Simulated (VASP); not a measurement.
Wanted: the native input for a VASP 6.6.1 run.

```
Task                   : single point
Functional             : PBE
Potentials or basis    : VASP PAW PBE potentials, release 64 (Ti_sv, Mg)
Cutoff                 : 520 eV
k mesh                 : 9 × 5 × 5
Occupations            : fermi-dirac, width 0.05 eV
Spin                   : no spin polarisation
Further INCAR settings : ALGO = Normal; EDIFF = 1e-07; NBANDS = 17
```

The structure of Mg3Ti lies in POSCAR:

```
Mg3Ti
1.0
    3.0674040000      0.0000000000      0.0000000000
    0.0000000000      5.0495740000      0.0000000000
    0.0000000000      0.0000000000      5.4746370000
Ti Mg
1 3
Direct
    0.5000000000      0.0000000000      0.1672950000
    0.5000000000      0.5000000000      0.8459570000
    0.0000000000      0.5000000000      0.3230030000
    0.0000000000      0.0000000000      0.6637450000
```

The cell comes from a database or a generator and needn't be the stable form of this composition.

One way to write it, as run:

INCAR

```
SYSTEM = Mg3Ti
  ALGO = Normal
  EDIFF = 1E-7
  ENCUT = 520
  GGA = PE
  ISIF = 2
  ISMEAR = -1
  LASPH = .TRUE.
  LCHARG = .FALSE.
  LREAL = .FALSE.
  LWAVE = .FALSE.
  NBANDS = 17
  NELM = 80
  PREC = Accurate
  SIGMA = 0.05
```

KPOINTS

```
k-points
0
G
  9 5 5
  0 0 0
```

Potentials or basis: VASP PAW PBE potentials, release 64 (Ti_sv, Mg).

Command:

```sh
$ cat potpaw_PBE.64/Ti_sv/POTCAR potpaw_PBE.64/Mg/POTCAR > POTCAR
$ mpirun -np 1 vasp_std > vasp.out
```

Results of the run:

```
Pressure               : -0.5 GPa
Largest force          : 0.038 eV/Å
Band gap on the k mesh : none (metal or under the smearing width)
```

Run time: 44 s on 1 thread of Intel(R) Xeon(R) Platinum 8488C (Sapphire Rapids) (shared host), peak memory 0.22 GiB.
